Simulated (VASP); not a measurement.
# YSn3 (P4/mmm) in VASP: notebook

Runs on YSn3. Level: PBEsol. Tasks: single point.

All numbers are computed with VASP 6.6.1; they aren't measurements. Logs are shortened: lines on timing, memory, paths and dates and some standing lists are left out, and cuts for length are marked.

## (1) The cell of the first run

It takes space group P4/mmm (No. 123, tetragonal). The conventional cell has a = 4.554 Å, b = 4.554 Å, c = 4.797 Å, α = 90.00°, β = 90.00°, γ = 90.00°. Y (site symmetry 4/mmm) has 12 Sn at 3.22 to 3.31 Å within 4.2 Å. Sn (site symmetry mmm) has 8 Sn at 3.22 to 3.31 Å and 4 Y at 3.31 Å within 4.2 Å. Sn (site symmetry 4/mmm) has 4 Y at 3.22 Å and 8 Sn at 3.31 Å within 4.2 Å.

## (2) Single point, PBEsol (biaxial strain in the a-b plane: -2.0 %, then relaxed in part)

Input file INCAR:

```
  PREC = Accurate
  ENCUT = 520
  EDIFF = 1E-7
  ISMEAR = 0
  SIGMA = 0.1
  LREAL = F
  LASPH = T
  NELM = 80
  ALGO = Fast
  ISIF = 2
  LWAVE = F
  LCHARG = F
  GGA = PS
  NBANDS = 34
```

Input file KPOINTS:

```
Automatic mesh
0
Gamma
  12 12 12
```

Input file POSCAR:

```
YSn3
1.0
    4.5541913498      0.0000000000      0.0000000000
    0.0000000000      4.5541913498      0.0000000000
    0.0000000000      0.0000000000      4.7971488691
Y Sn
1 3
Direct
    0.0000000000      0.0000000000      0.0000000000
    0.0000000000      0.5000000000      0.5000000000
    0.5000000000      0.0000000000      0.5000000000
    0.5000000000      0.5000000000      0.0000000000
```

Potentials or basis: VASP PAW PBE potentials, release 64 (Y_sv, Sn_d).

Launch:

```bash
$ cat potpaw_PBE.64/Y_sv/POTCAR potpaw_PBE.64/Sn_d/POTCAR > POTCAR
$ mpirun -np 1 vasp_std > vasp.out
```

OUTCAR:

```text
PREC = Accurate
   ENCUT = 520
   EDIFF = 1E-7
   ISMEAR = 0
   LREAL = F
   LASPH = T
   NELM = 80
   ISIF = 2
   GGA = PS

 ion  position               nearest neighbor table
   1  0.000  0.000  0.000-   4 3.22   4 3.22   4 3.22   4 3.22   3 3.31   2 3.31   3 3.31   2 3.31
                             3 3.31   2 3.31   3 3.31   2 3.31
   2  0.000  0.500  0.500-   3 3.22   3 3.22   3 3.22   3 3.22   4 3.31   1 3.31   1 3.31   1 3.31
                             4 3.31   4 3.31   4 3.31   1 3.31
   3  0.500  0.000  0.500-   2 3.22   2 3.22   2 3.22   2 3.22   4 3.31   1 3.31   4 3.31   4 3.31
                             1 3.31   4 3.31   1 3.31   1 3.31
   4  0.500  0.500  0.000-   1 3.22   1 3.22   1 3.22   1 3.22   3 3.31   2 3.31   3 3.31   3 3.31
                             3 3.31   2 3.31   2 3.31   2 3.31

  LATTYP: Found a simple tetragonal cell.
 ALAT       =     4.5541913498
 C/A-ratio  =     1.0533481140

  Lattice vectors:

 A1 = (   4.5541913498,   0.0000000000,   0.0000000000)
 A2 = (   0.0000000000,   4.5541913498,   0.0000000000)
 A3 = (   0.0000000000,   0.0000000000,   4.7971488691)

Analysis of symmetry for initial positions (statically):
=====================================================================
 Subroutine PRICEL returns:
 Original cell was already a primitive cell.

 Routine SETGRP: Setting up the symmetry group for a
 simple tetragonal supercell.

 Subroutine GETGRP returns: Found 16 space group operations
 (whereof 16 operations were pure point group operations)
 out of a pool of 16 trial point group operations.

The static configuration has the point symmetry D_4h.

Analysis of symmetry for dynamics (positions and initial velocities):
=====================================================================
 Subroutine PRICEL returns:
 Original cell was already a primitive cell.

 Routine SETGRP: Setting up the symmetry group for a
 simple tetragonal supercell.

 Subroutine GETGRP returns: Found 16 space group operations
 (whereof 16 operations were pure point group operations)
 out of a pool of 16 trial point group operations.

The dynamic configuration has the point symmetry D_4h.

 Subroutine INISYM returns: Found 16 space group operations
 (whereof 16 operations are pure point group operations),
 and found     1 'primitive' translations

----------------------------------------------------------------------------------------

                                     Primitive cell

  volume of cell :      99.4960

  direct lattice vectors                    reciprocal lattice vectors
     4.554191350  0.000000000  0.000000000     0.219577950  0.000000000  0.000000000
     0.000000000  4.554191350  0.000000000     0.000000000  0.219577950  0.000000000
     0.000000000  0.000000000  4.797148869     0.000000000  0.000000000  0.208457154

  length of vectors
     4.554191350  4.554191350  4.797148869     0.219577950  0.219577950  0.208457154

  position of ions in fractional coordinates (direct lattice)
     0.000000000  0.000000000  0.000000000
     0.000000000  0.500000000  0.500000000
     0.500000000  0.000000000  0.500000000
     0.500000000  0.500000000  0.000000000

  ion indices of the primitive-cell ions
   primitive index   ion index
                 1           1
                 2           2
                 3           3
                 4           4

----------------------------------------------------------------------------------------

 KPOINTS: Automatic mesh

Automatic generation of k-mesh.
 Grid dimensions read from file:
 generate k-points for:   12   12   12

 Generating k-lattice:

  Cartesian coordinates                     Fractional coordinates (reciprocal lattice)
     0.018298162  0.000000000  0.000000000     0.083333333  0.000000000  0.000000000
     0.000000000  0.018298162  0.000000000     0.000000000  0.083333333  0.000000000
     0.000000000  0.000000000  0.017371429     0.000000000  0.000000000  0.083333333

  Length of vectors
     0.018298162  0.018298162  0.017371429

  Shift w.r.t. Gamma in fractional coordinates (k-lattice)
     0.000000000  0.000000000  0.000000000

 Subroutine IBZKPT returns following result:
 ===========================================

 Found    196 irreducible k-points:

 Following reciprocal coordinates:
            Coordinates               Weight
  0.000000  0.000000  0.000000      1.000000
  0.083333  0.000000  0.000000      4.000000
  0.166667  0.000000  0.000000      4.000000
  0.250000  0.000000  0.000000      4.000000
  0.333333  0.000000  0.000000      4.000000
  0.416667  0.000000  0.000000      4.000000
[... 16 lines left out ...]
  0.333333  0.333333  0.000000      4.000000
  0.416667  0.333333  0.000000      8.000000
 [... further k-points ...]
   k-points           NKPTS =    196   k-points in BZ     NKDIM =    196   number of bands    NBANDS=     34
   number of dos      NEDOS =    301   number of ions     NIONS =      4
   total plane-waves  NPLWV =  46656
   dimension x,y,z NGX =    36 NGY =   36 NGZ =   36
   dimension x,y,z NGXF=    72 NGYF=   72 NGZF=   72
   ions per type =               1   3
   NGX,Y,Z   is equivalent  to a cutoff of  13.14, 13.14, 12.48 a.u.
   NGXF,Y,Z  is equivalent  to a cutoff of  26.28, 26.28, 24.95 a.u.
 SYSTEM =  unknown system
   PREC   = accura    normal or accurate (medium, high low for compatibility)
   ISTART =      0    job   : 0-new  1-cont  2-samecut
   ICHARG =      2    charge: 1-file 2-atom 10-const
   ISPIN  =      1    spin polarized calculation?
   LNONCOLLINEAR =      F non collinear calculations
   LSORBIT =      F    spin-orbit coupling
   LASPH  =      T    aspherical Exc in radial PAW
   ENCUT  =  520.0 eV  38.22 Ry    6.18 a.u.   8.47  8.47  8.92*2*pi/ulx,y,z
   NELM   =     80;   NELMIN=  2; NELMDL= -5     # of ELM steps
   EDIFF  = 0.1E-06   stopping-criterion for ELM
   LREAL  =      F    real-space projection
   EDIFFG = 0.1E-05   stopping-criterion for IOM
   NSW    =      0    number of steps for IOM
   IBRION =     -1    ionic relax: 0-MD 1-quasi-New 2-CG
   NFREE  =      0    steps in history (QN), initial steepest desc. (CG)
   ISIF   =      2    stress and relaxation
   ISYM   =      2    0-nonsym 1-usesym 2-fastsym
   POTIM  = 0.5000    time-step for ionic-motion
   TEBEG  =    0.0;   TEEND  =   0.0 temperature during run
   PSTRESS=    0.0 pullay stress
   NELECT =      53.0000    total number of electrons
   NUPDOWN=      -1.0000    fix difference up-down
   EMIN   =  10.00;   EMAX   =-10.00  energy-range for DOS
   EFERMI =   0.00;   METHOD = LEGACY
   ISMEAR =     0;   SIGMA  =   0.10  broadening in eV -4-tet -1-fermi 0-gaus
   EFERMI_NEDOS =   21; number of points for ismear=-14 and -15
   IALGO  =     68    algorithm
   IMIX   =      4    mixing-type and parameters
     AMIX     =   0.40;   BMIX     =  1.00
     AMIX_MAG =   1.60;   BMIX_MAG =  1.00
  volume/ion in A,a.u.               =      24.87       167.86
  Fermi-wavevector in a.u.,A,eV,Ry     =   1.327083  2.507824 23.961904  1.761150
  Thomas-Fermi vector in A             =   2.456422
   LORBIT       =      0    0 simple, 1 ext, 2 COOP (PROOUT), +10 PAW based schemes
   GGA     = PS    functional components
   LHFCALC =     F    Hartree Fock is set to
   AEXX    =    0.0000 exact exchange contribution
   IVDW    =     0    specifies the selected vdW correction
   LEPSILON=     F    determine dielectric tensor
   LRPA    =     F    only Hartree local field effects (RPA)
 non-spin polarized calculation
 RMM-DIIS sequential band-by-band and
 Gauss-broadening in eV      SIGMA  =   0.10
  energy-cutoff  :      520.00
  volume of cell :       99.50
 maximum number of plane-waves:      2702
 NGX is ok and might be reduce to    36
   NGX = 17   NGY = 17   NGZ = 17

 number of electron      53.0000033 magnetization

 Free energy of the ion-electron system (eV)
  ---------------------------------------------------
  ext. energy  EPLUGINS =         0.00000000
  ---------------------------------------------------
  free energy    TOTEN  =       -21.58929465 eV

  energy without entropy =      -21.57913816  energy(sigma->0) =      -21.58421641

 E-fermi :   8.2007     XC(G=0): -10.8624

 val. band max:        8.1997495644   @ k =   0.1667   0.0000   0.0000
 cond. band min:       8.2008030998   @ k =   0.4167   0.3333   0.1667
 fundamental gap:      0.0010535354
 Fermi energy:         8.2006928714

 k-point     1 :       0.0000    0.0000    0.0000
  band No.  band energies     occupation
      1     -34.9159      2.00000
      2     -14.9767      2.00000
      3     -14.9544      2.00000
      4     -14.9544      2.00000
      5     -13.4223      2.00000
      6     -13.3871      2.00000
[... 26 lines left out ...]
     33      10.0826      0.00000
     34      10.4973      0.00000

 k-point     2 :       0.0833    0.0000    0.0000
  band No.  band energies     occupation
      1     -34.9159      2.00000
      2     -14.9780      2.00000
      3     -14.9586      2.00000
      4     -14.9563      2.00000
      5     -13.4165      2.00000
      6     -13.3829      2.00000
[... 26 lines left out ...]
     33      10.6140      0.00000
     34      11.3009      0.00000

 k-point     3 :       0.1667    0.0000    0.0000
  band No.  band energies     occupation
      1     -34.9157      2.00000
      2     -14.9814      2.00000
      3     -14.9700      2.00000
      4     -14.9612      2.00000
      5     -13.3996      2.00000
      6     -13.3710      2.00000
[... 26 lines left out ...]
     33      11.3953      0.00000
     34      12.1150      0.00000

 k-point     4 :       0.2500    0.0000    0.0000
  band No.  band energies     occupation
      1     -34.9154      2.00000
      2     -14.9860      2.00000
      3     -14.9853      2.00000
      4     -14.9679      2.00000
      5     -13.3727      2.00000
      6     -13.3634      2.00000
[... 26 lines left out ...]
     33      11.5678      0.00000
     34      11.8952      0.00000

 k-point     5 :       0.3333    0.0000    0.0000
  band No.  band energies     occupation
      1     -34.9151      2.00000
      2     -15.0005      2.00000
      3     -14.9906      2.00000
      4     -14.9745      2.00000
      5     -13.3595      2.00000
      6     -13.3374      2.00000
[... 621 lines left out ...]
 k-point    22 :       0.5000    0.2500    0.0000
  band No.  band energies     occupation
      1     -34.9144      2.00000
      2     -15.0064      2.00000
      3     -15.0026      2.00000
      4     -14.9890      2.00000
      5     -13.3259      2.00000
      6     -13.3102      2.00000
[... 26 lines left out ...]
     33      11.5742      0.00000
     34      12.9198      0.00000

 k-point    23 :       0.3333    0.3333    0.0000
  band No.  band energies     occupation
      1     -34.9144      2.00000
      2     -15.0026      2.00000
      3     -15.0024      2.00000
      4     -14.9872      2.00000
      5     -13.3457      2.00000
      6     -13.3168      2.00000
[... 26 lines left out ...]
     33      12.4204      0.00000
     34      12.7655      0.00000

 k-point    24 :       0.4167    0.3333    0.0000
  band No.  band energies     occupation
      1     -34.9142      2.00000
      2     -15.0052      2.00000
      3     -15.0022      2.00000
      4     -14.9913      2.00000
      5     -13.3352      2.00000
      6     -13.3100      2.00000
[... 26 lines left out ...]
     33      12.0539      0.00000
     34      13.0462      0.00000

 [... further k-points ...]

------------------------ aborting loop because EDIFF is reached ----------------------------------------

  FORCE on cell =-STRESS in cart. coord.  units (eV):
  Direction    XX          YY          ZZ          XY          YZ          ZX
  --------------------------------------------------------------------------------------
  -------------------------------------------------------------------------------------
  Total        0.4963913      0.4963913     -0.0322015      0.0000000     -0.0000000      0.0000000
  in kB        7.9933529      7.9933529     -0.5185392      0.0000000     -0.0000000      0.0000000
  external PRESSURE =       5.1560556 kB  Pullay stress =       0.0000000 kB

 VOLUME and BASIS-vectors are now :
 -----------------------------------------------------------------------------
  energy-cutoff  :      520.00
  volume of cell :       99.50
      direct lattice vectors                 reciprocal lattice vectors
     4.554191350  0.000000000  0.000000000     0.219577950  0.000000000  0.000000000
     0.000000000  4.554191350  0.000000000     0.000000000  0.219577950  0.000000000
     0.000000000  0.000000000  4.797148869     0.000000000  0.000000000  0.208457154

 POSITION                                       TOTAL-FORCE (eV/Angst)
 -----------------------------------------------------------------------------------
      0.00000      0.00000      0.00000         0.000000      0.000000      0.000000
      0.00000      2.27710      2.39857         0.000000      0.000000      0.000000
      2.27710      0.00000      2.39857         0.000000      0.000000      0.000000
      2.27710      2.27710      0.00000         0.000000      0.000000      0.000000
 -----------------------------------------------------------------------------------
    total drift:                                0.000000      0.000000      0.000000

  FREE ENERGIE OF THE ION-ELECTRON SYSTEM (eV)
  ---------------------------------------------------
  free  energy   TOTEN  =       -21.5892946528 eV

  energy  without entropy=      -21.5791381600  energy(sigma->0) =      -21.58421641
```

Wall time 25 min (1 thread of Intel Xeon Platinum 8488C (Sapphire Rapids), shared host); peak memory 0.67 GiB.

Results:

* Free energy: -21.5893 eV
* Pressure: 0.5 GPa
* Band gap on the k mesh: zero (an odd number of electrons rules out a gap without spin polarisation)

Levels at points of the mesh, in eV from the Fermi level:
| k point | band 24 | band 25 | band 26 | band 27 | band 28 | band 29 |
| --- | --- | --- | --- | --- | --- | --- |
| (0.00, 0.00, 0.00) | -3.06 | -3.06 | 1.20 | 1.20 | 1.27 | 1.36 |
| (0.50, 0.00, 0.00) | -2.73 | -2.26 | -0.63 | -0.22 | 0.12 | 0.60 |
| (0.50, 0.50, 0.00) | -1.82 | -1.82 | -1.35 | -0.36 | 0.26 | 0.26 |
| (0.00, 0.00, 0.50) | -2.83 | -2.01 | -0.26 | -0.26 | -0.20 | 0.65 |
| (0.50, 0.00, 0.50) | -1.66 | -1.48 | -0.58 | -0.05 | 0.72 | 0.73 |
| (0.50, 0.50, 0.50) | -3.98 | -3.73 | -3.73 | 0.68 | 2.30 | 2.54 |

Caveat: the cell differs from its parent crystal (biaxial strain in the a-b plane: -2.0 %, then relaxed in part); the PAW data sets were made with another functional, which shifts forces and pressure a little; spin-orbit coupling is left out, which moves the levels of the heavy elements.

(Part 1 of 2 ends here.)
